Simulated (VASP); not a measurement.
# Ga2P3H3O9 (P6_3/m) in VASP: electric field gradients with r2SCAN

Aim: the electric field gradients of Ga2P3H3O9 with r2SCAN.

All numbers are computed with VASP 6.6.1; they aren't measurements. Logs are shortened: lines on timing, memory, paths and dates and some standing lists are left out, and cuts for length are marked.

## 1. The cell of the first run

It takes space group P6_3/m (No. 176, hexagonal). The conventional cell has a = 7.914 Å, b = 7.914 Å, c = 7.241 Å, α = 90.00°, β = 90.00°, γ = 120.00°. Within 2.5 Å of Ga (site symmetry 3) lie 6 O at 1.91 to 2.07 Å. H (site symmetry m) has 1 P at 1.40 Å within 1.9 Å. P (site symmetry m) has 1 H at 1.40 Å and 3 O at 1.53 to 1.56 Å within 1.9 Å. Within 2.0 Å of O (site symmetry 1) lie 1 P at 1.53 Å and 1 Ga at 1.91 Å. O (site symmetry m) has 1 P at 1.56 Å and 2 Ga at 2.07 Å within 2.1 Å.

## 2. Electric field gradients, r2SCAN

Contents of POSCAR:

```
Ga2P3H3O9
1.0
    7.9138200000      0.0000000000      0.0000000000
   -3.9569100000      6.8535691610      0.0000000000
    0.0000000000      0.0000000000      7.2406200000
Ga H P O
4 6 6 18
Direct
    0.3333333333      0.6666666667      0.9514975966
    0.6666666667      0.3333333333      0.4514975966
    0.6666666667      0.3333333333      0.0485024034
    0.3333333333      0.6666666667      0.5485024034
    0.1804251879      0.1486708621      0.2500000000
    0.0317543258      0.1804251879      0.7500000000
    0.8513291379      0.0317543258      0.2500000000
    0.8195748121      0.8513291379      0.7500000000
    0.9682456742      0.8195748121      0.2500000000
    0.1486708621      0.9682456742      0.7500000000
    0.0477853683      0.6960973136      0.2500000000
    0.3516880547      0.0477853683      0.7500000000
    0.3039026864      0.3516880547      0.2500000000
    0.9522146317      0.3039026864      0.7500000000
    0.6483119453      0.9522146317      0.2500000000
    0.6960973136      0.6483119453      0.7500000000
    0.1671934742      0.7422490117      0.0724813258
    0.4249444625      0.1671934742      0.5724813258
    0.2577509883      0.4249444625      0.0724813258
    0.8328065258      0.2577509883      0.5724813258
    0.5750555375      0.8328065258      0.0724813258
    0.7422490117      0.5750555375      0.5724813258
    0.8328065258      0.2577509883      0.9275186742
    0.5750555375      0.8328065258      0.4275186742
    0.7422490117      0.5750555375      0.9275186742
    0.1671934742      0.7422490117      0.4275186742
    0.4249444625      0.1671934742      0.9275186742
    0.2577509883      0.4249444625      0.4275186742
    0.8743349678      0.4808515301      0.2500000000
    0.3934834377      0.8743349678      0.7500000000
    0.5191484699      0.3934834377      0.2500000000
    0.1256650322      0.5191484699      0.7500000000
    0.6065165623      0.1256650322      0.2500000000
    0.4808515301      0.6065165623      0.7500000000
```

Contents of INCAR.step1:

```
PREC = Accurate ; ENCUT = 520
ISMEAR = -1 ; SIGMA = 0.02
LREAL = Auto ; LASPH = True
NELM = 100 ; NBANDS = 121
GGA = PE ; ALGO = Normal
EDIFF = 1E-4 ; LWAVE = True
LCHARG = False
```

Contents of INCAR.step2:

```
PREC = Accurate ; ENCUT = 520
EDIFF = 1E-8 ; ISMEAR = -1
SIGMA = 0.02 ; LREAL = Auto
LASPH = True ; NELM = 100
ALGO = Normal ; ISIF = 2
LWAVE = False ; LCHARG = False
METAGGA = R2SCAN ; LMIXTAU = True
LEFG = True ; NBANDS = 121
ISTART = 1
```

Contents of KPOINTS:

```
Automatic mesh
0
Gamma
  3 3 3
```

Potentials or basis: VASP PAW PBE potentials, release 64 (Ga_d, H, P, O).

Started as:

```
$ cat potpaw_PBE.64/Ga_d/POTCAR potpaw_PBE.64/H/POTCAR potpaw_PBE.64/P/POTCAR potpaw_PBE.64/O/POTCAR > POTCAR
$ cp INCAR.step1 INCAR
$ mpirun -np 1 vasp_std > vasp.out
$ cp INCAR.step2 INCAR
$ mpirun -np 1 vasp_std > vasp.out
```

OUTCAR:

```text
PREC = Accurate
   ENCUT = 520
   EDIFF = 1E-8
   ISMEAR = -1
   LREAL = Auto
   LASPH = True
   NELM = 100
   ISIF = 2
   METAGGA = R2SCAN
   ISTART = 1

 ion  position               nearest neighbor table
   1  0.333  0.667  0.951-  17 1.91  21 1.91  19 1.91  30 2.07  32 2.07  34 2.07   4 2.92
   2  0.667  0.333  0.451-  20 1.91  18 1.91  22 1.91  33 2.07  29 2.07  31 2.07   3 2.92
   3  0.667  0.333  0.049-  23 1.91  27 1.91  25 1.91  33 2.07  29 2.07  31 2.07   2 2.92
   4  0.333  0.667  0.549-  26 1.91  24 1.91  28 1.91  30 2.07  32 2.07  34 2.07   1 2.92
   5  0.180  0.149  0.250-  13 1.40
   6  0.032  0.180  0.750-  14 1.40
   7  0.851  0.032  0.250-  15 1.40
   8  0.820  0.851  0.750-  16 1.40
   9  0.968  0.820  0.250-  11 1.40
  10  0.149  0.968  0.750-  12 1.40
  11  0.048  0.696  0.250-   9 1.40  17 1.53  26 1.53  29 1.56
  12  0.352  0.048  0.750-  10 1.40  18 1.53  27 1.53  30 1.56
  13  0.304  0.352  0.250-   5 1.40  19 1.53  28 1.53  31 1.56
  14  0.952  0.304  0.750-   6 1.40  20 1.53  23 1.53  32 1.56
  15  0.648  0.952  0.250-   7 1.40  21 1.53  24 1.53  33 1.56
  16  0.696  0.648  0.750-   8 1.40  22 1.53  25 1.53  34 1.56
  17  0.167  0.742  0.072-  11 1.53   1 1.91
  18  0.425  0.167  0.572-  12 1.53   2 1.91
  19  0.258  0.425  0.072-  13 1.53   1 1.91
  20  0.833  0.258  0.572-  14 1.53   2 1.91
  21  0.575  0.833  0.072-  15 1.53   1 1.91
  22  0.742  0.575  0.572-  16 1.53   2 1.91
  23  0.833  0.258  0.928-  14 1.53   3 1.91
  24  0.575  0.833  0.428-  15 1.53   4 1.91
  25  0.742  0.575  0.928-  16 1.53   3 1.91
  26  0.167  0.742  0.428-  11 1.53   4 1.91
  27  0.425  0.167  0.928-  12 1.53   3 1.91
  28  0.258  0.425  0.428-  13 1.53   4 1.91
  29  0.874  0.481  0.250-  11 1.56   3 2.07   2 2.07
  30  0.393  0.874  0.750-  12 1.56   4 2.07   1 2.07
  31  0.519  0.393  0.250-  13 1.56   3 2.07   2 2.07
  32  0.126  0.519  0.750-  14 1.56   4 2.07   1 2.07
  33  0.607  0.126  0.250-  15 1.56   3 2.07   2 2.07
  34  0.481  0.607  0.750-  16 1.56   4 2.07   1 2.07

  LATTYP: Found a hexagonal cell.
 ALAT       =     7.9138200000
 C/A-ratio  =     0.9149336224

  Lattice vectors:

 A1 = (   7.9138200000,   0.0000000000,   0.0000000000)
 A2 = (  -3.9569100000,   6.8535691610,   0.0000000000)
 A3 = (   0.0000000000,   0.0000000000,   7.2406200000)

Analysis of symmetry for initial positions (statically):
=====================================================================
 Subroutine PRICEL returns:
 Original cell was already a primitive cell.

 Routine SETGRP: Setting up the symmetry group for a
 hexagonal supercell.

 Subroutine GETGRP returns: Found 12 space group operations
 (whereof  6 operations were pure point group operations)
 out of a pool of 24 trial point group operations.

The static configuration has the point symmetry S_6 .
 The point group associated with its full space group is C_6h.

Analysis of symmetry for dynamics (positions and initial velocities):
=====================================================================
 Subroutine PRICEL returns:
 Original cell was already a primitive cell.

 Routine SETGRP: Setting up the symmetry group for a
 hexagonal supercell.

 Subroutine GETGRP returns: Found 12 space group operations
 (whereof  6 operations were pure point group operations)
 out of a pool of 24 trial point group operations.

The dynamic configuration has the point symmetry S_6 .
 The point group associated with its full space group is C_6h.

 Subroutine INISYM returns: Found 12 space group operations
 (whereof  6 operations are pure point group operations),
 and found     1 'primitive' translations
[... 137 lines left out ...]
   LASPH  =      T    aspherical Exc in radial PAW
   ENCUT  =  520.0 eV  38.22 Ry    6.18 a.u.  14.71 14.71 13.46*2*pi/ulx,y,z
   NELM   =    100;   NELMIN=  2; NELMDL=  0     # of ELM steps
   EDIFF  = 0.1E-07   stopping-criterion for ELM
   LREAL  =      T    real-space projection
   EDIFFG = 0.1E-06   stopping-criterion for IOM
   NSW    =      0    number of steps for IOM
   IBRION =     -1    ionic relax: 0-MD 1-quasi-New 2-CG
   NFREE  =      0    steps in history (QN), initial steepest desc. (CG)
   ISIF   =      2    stress and relaxation
   ISYM   =      2    0-nonsym 1-usesym 2-fastsym
   POTIM  = 0.5000    time-step for ionic-motion
   TEBEG  =    0.0;   TEEND  =   0.0 temperature during run
   PSTRESS=    0.0 pullay stress
   NELECT =     196.0000    total number of electrons
   NUPDOWN=      -1.0000    fix difference up-down
   EMIN   =  10.00;   EMAX   =-10.00  energy-range for DOS
   EFERMI =   0.00;   METHOD = LEGACY
   ISMEAR =    -1;   SIGMA  =   0.02  broadening in eV -4-tet -1-fermi 0-gaus
   EFERMI_NEDOS =   21; number of points for ismear=-14 and -15
   IALGO  =     38    algorithm
   IMIX   =      4    mixing-type and parameters
     AMIX     =   0.40;   BMIX     =  1.00
     AMIX_MAG =   1.60;   BMIX_MAG =  1.00
  volume/ion in A,a.u.               =      11.55        77.95
  Fermi-wavevector in a.u.,A,eV,Ry     =   1.298576  2.453952 22.943490  1.686299
  Thomas-Fermi vector in A             =   2.429895
   LORBIT       =      0    0 simple, 1 ext, 2 COOP (PROOUT), +10 PAW based schemes
   METAGGA = R2SCAN    functional components
   LHFCALC =     F    Hartree Fock is set to
   AEXX    =    0.0000 exact exchange contribution
   IVDW    =     0    specifies the selected vdW correction
   LEPSILON=     F    determine dielectric tensor
   LRPA    =     F    only Hartree local field effects (RPA)
 non-spin polarized calculation
  energy-cutoff  :      520.00
  volume of cell :      392.72
 maximum number of plane-waves:     10593
 NGX is ok and might be reduce to    60
   NGX = 29   NGY = 29   NGZ = 27

 number of electron     195.9999919 magnetization

 Free energy of the ion-electron system (eV)
  ---------------------------------------------------
  ext. energy  EPLUGINS =         0.00000000
  ---------------------------------------------------
  free energy    TOTEN  =      -290.93733095 eV

  energy without entropy =     -290.93733095  energy(sigma->0) =     -290.93733095

 E-fermi :   0.9722     XC(G=0): -10.0248

 val. band max:        0.4301262882   @ k =   0.0000   0.0000   0.0000
 cond. band min:       6.4696670825   @ k =   0.0000   0.0000   0.0000
 fundamental gap:      6.0395407943
 Fermi energy:         0.9722115594

 k-point     1 :       0.0000    0.0000    0.0000
  band No.  band energies     occupation
      1     -20.5779      2.00000
      2     -20.0878      2.00000
      3     -20.0461      2.00000
      4     -20.0461      2.00000
      5     -20.0406      2.00000
      6     -20.0406      2.00000
[... 667 lines left out ...]
    109       9.2054      0.00000
    110       9.4869      0.00000
 [bands above 110 left out]

------------------------ aborting loop because EDIFF is reached ----------------------------------------

  FORCE on cell =-STRESS in cart. coord.  units (eV):
  Direction    XX          YY          ZZ          XY          YZ          ZX
  --------------------------------------------------------------------------------------
  -------------------------------------------------------------------------------------
  Total       -9.4779979     -9.4779979     -9.8071483      0.0000119     -0.0000000      0.0000000
  in kB      -38.6677114    -38.6677114    -40.0105575      0.0000485     -0.0000000      0.0000000
  external PRESSURE =     -39.1153268 kB  Pullay stress =       0.0000000 kB

 VOLUME and BASIS-vectors are now :
 -----------------------------------------------------------------------------
  energy-cutoff  :      520.00
  volume of cell :      392.72
      direct lattice vectors                 reciprocal lattice vectors
     7.913820000  0.000000000  0.000000000     0.126361226  0.072954688  0.000000000
    -3.956910000  6.853569161  0.000000000     0.000000000  0.145909376  0.000000000
     0.000000000  0.000000000  7.240620000     0.000000000  0.000000000  0.138109720

 POSITION                                       TOTAL-FORCE (eV/Angst)
 -----------------------------------------------------------------------------------
     -0.00000      4.56905      6.88943         0.000000      0.000000     -0.145405
      3.95691      2.28452      3.26912         0.000000     -0.000000     -0.145405
      3.95691      2.28452      0.35119         0.000000     -0.000000      0.145405
     -0.00000      4.56905      3.97150         0.000000      0.000000      0.145405
      0.83958      1.01893      1.81015         0.087442      0.333498      0.000000
     -0.46263      1.23656      5.43046        -0.245097      0.242475      0.000000
[... 26 lines left out ...]
      4.30262      0.86125      1.81015         0.385987     -0.278204      0.000000
      1.40544      4.15680      5.43046         0.433925      0.195172      0.000000
 -----------------------------------------------------------------------------------
    total drift:                               -0.000003      0.000001     -0.000001

  FREE ENERGIE OF THE ION-ELECTRON SYSTEM (eV)
  ---------------------------------------------------
  free  energy   TOTEN  =      -290.9373309516 eV

  energy  without entropy=     -290.9373309516  energy(sigma->0) =     -290.93733095

 Electric field gradients (V/A^2)
---------------------------------------------------------------------
 ion       V_xx      V_yy      V_zz      V_xy      V_xz      V_yz
---------------------------------------------------------------------
   1      -5.576    -5.569    11.145     0.006     0.000    -0.000
   2      -5.576    -5.569    11.145     0.006    -0.000     0.000
   3      -5.576    -5.569    11.145     0.006     0.000    -0.000
   4      -5.576    -5.569    11.145     0.006    -0.000     0.000
   5      -7.847    16.306    -8.459     3.263     0.000     0.000
   6       7.442     1.017    -8.459   -12.088     0.000    -0.000
[... 26 lines left out ...]
  33     -24.753    41.507   -16.754   -79.044    -0.000    -0.000
  34      93.396   -76.642   -16.754    10.828    -0.000     0.000
---------------------------------------------------------------------

 Electric field gradients after diagonalization (V/A^2)
 (convention: |V_zz| > |V_xx| > |V_yy|)
----------------------------------------------------------------------
 ion       V_xx      V_yy      V_zz     asymmetry (V_yy - V_xx)/ V_zz
----------------------------------------------------------------------
   1      -5.579    -5.566    11.145       0.001
   2      -5.579    -5.566    11.145       0.001
   3      -5.579    -5.566    11.145       0.001
   4      -5.579    -5.566    11.145       0.001
   5      -8.459    -8.280    16.739       0.011
   6      -8.459    -8.278    16.737       0.011
[... 26 lines left out ...]
  33     -77.329   -16.754    94.083       0.644
  34     -77.329   -16.754    94.083       0.644
----------------------------------------------------------------------

           NMR quadrupolar parameters

 Cq : quadrupolar parameter    Cq=e*Q*V_zz/h
 eta: asymmetry parameters     (V_yy - V_xx)/ V_zz
 Q  : nuclear electric quadrupole moment in mb (millibarn)
----------------------------------------------------------------------
 ion       Cq(MHz)       eta       Q (mb)
----------------------------------------------------------------------
   1       0.027       0.001       1.000
   2       0.027       0.001       1.000
   3       0.027       0.001       1.000
   4       0.027       0.001       1.000
   5       0.040       0.011       1.000
   6       0.040       0.011       1.000
[... 26 lines left out ...]
  33       0.227       0.644       1.000
  34       0.227       0.644       1.000
----------------------------------------------------------------------
```

Wall time 19 min (1 thread of Intel Xeon 6975P-C (Granite Rapids), shared host); peak memory 0.58 GiB.

Results:

```
Free energy                             : -290.9373 eV
Pressure                                : -3.9 GPa
Largest force                           : 0.599 eV/Å
Band gap on the k mesh                  : 6.04 eV
Largest electric field gradient by atom : Ga +11.1; H +16.7; P -28.3; O +103.4, +94.1 (each value once) V/Å²
```

Forces on the atoms (eV/Å):
```
Ga   0.000  0.000 -0.145
Ga   0.000  0.000 -0.145
Ga   0.000  0.000  0.145
Ga   0.000  0.000  0.145
H    0.087  0.333  0.000
H   -0.245  0.242  0.000
H   -0.333 -0.091  0.000
H   -0.087 -0.333  0.000
H    0.245 -0.242  0.000
H    0.333  0.091  0.000
P    0.150 -0.113  0.000
P    0.173  0.073  0.000
P    0.023  0.187  0.000
P   -0.150  0.113  0.000
P   -0.173 -0.073  0.000
P   -0.023 -0.187  0.000
O   -0.088 -0.258  0.534
O    0.179 -0.205  0.534
O    0.267  0.053  0.534
O    0.088  0.258  0.534
O   -0.179  0.205  0.534
O   -0.267 -0.053  0.534
O    0.088  0.258 -0.534
O   -0.179  0.205 -0.534
O   -0.267 -0.053 -0.534
O   -0.088 -0.258 -0.534
O    0.179 -0.205 -0.534
O    0.267  0.053 -0.534
O    0.048  0.473  0.000
O   -0.386  0.278  0.000
O   -0.434 -0.195  0.000
O   -0.048 -0.473  0.000
O    0.386 -0.278  0.000
O    0.434  0.195  0.000
```

Levels at points of the mesh, in eV from the valence-band top:
| k point | band 96 | band 97 | band 98 | band 99 | band 100 | band 101 |
| --- | --- | --- | --- | --- | --- | --- |
| (0.00, 0.00, 0.00) | -0.19 | -0.19 | 0.00 | 6.04 | 6.67 | 7.15 |

Electric field gradients, principal values (V/Å²):
| atom | least | middle | greatest (by size) |
| --- | --- | --- | --- |
| 1 Ga | -5.566 | -5.579 | 11.145 |
| 2 Ga | -5.566 | -5.579 | 11.145 |
| 3 Ga | -5.566 | -5.579 | 11.145 |
| 4 Ga | -5.566 | -5.579 | 11.145 |
| 5 H | -8.280 | -8.459 | 16.739 |
| 6 H | -8.278 | -8.459 | 16.737 |
| 7 H | -8.279 | -8.459 | 16.738 |
| 8 H | -8.280 | -8.459 | 16.739 |
| 9 H | -8.278 | -8.459 | 16.737 |
| 10 H | -8.279 | -8.459 | 16.738 |
| 11 P | 6.105 | 22.160 | -28.265 |
| 12 P | 6.105 | 22.159 | -28.264 |
| 13 P | 6.106 | 22.159 | -28.264 |
| 14 P | 6.105 | 22.160 | -28.265 |
| 15 P | 6.105 | 22.159 | -28.264 |
| 16 P | 6.106 | 22.159 | -28.264 |
| 17 O | -30.643 | -72.766 | 103.409 |
| 18 O | -30.643 | -72.764 | 103.408 |
| 19 O | -30.645 | -72.764 | 103.409 |
| 20 O | -30.643 | -72.766 | 103.409 |
| 21 O | -30.643 | -72.764 | 103.408 |
| 22 O | -30.645 | -72.764 | 103.409 |
| 23 O | -30.643 | -72.766 | 103.409 |
| 24 O | -30.643 | -72.764 | 103.408 |
| 25 O | -30.645 | -72.764 | 103.409 |
| 26 O | -30.643 | -72.766 | 103.409 |
| 27 O | -30.643 | -72.764 | 103.408 |
| 28 O | -30.645 | -72.764 | 103.409 |
| 29 O | -16.754 | -77.327 | 94.081 |
| 30 O | -16.754 | -77.329 | 94.083 |
| 31 O | -16.754 | -77.329 | 94.083 |
| 32 O | -16.754 | -77.327 | 94.081 |
| 33 O | -16.754 | -77.329 | 94.083 |
| 34 O | -16.754 | -77.329 | 94.083 |

Caveat: the cell stands under tension; without QUAD_EFG the Cq values of the log hold for a quadrupole moment of 1 mb, not for the nuclei; the PAW data sets were made with another functional, which shifts forces and pressure a little. A k mesh can miss the band edges.
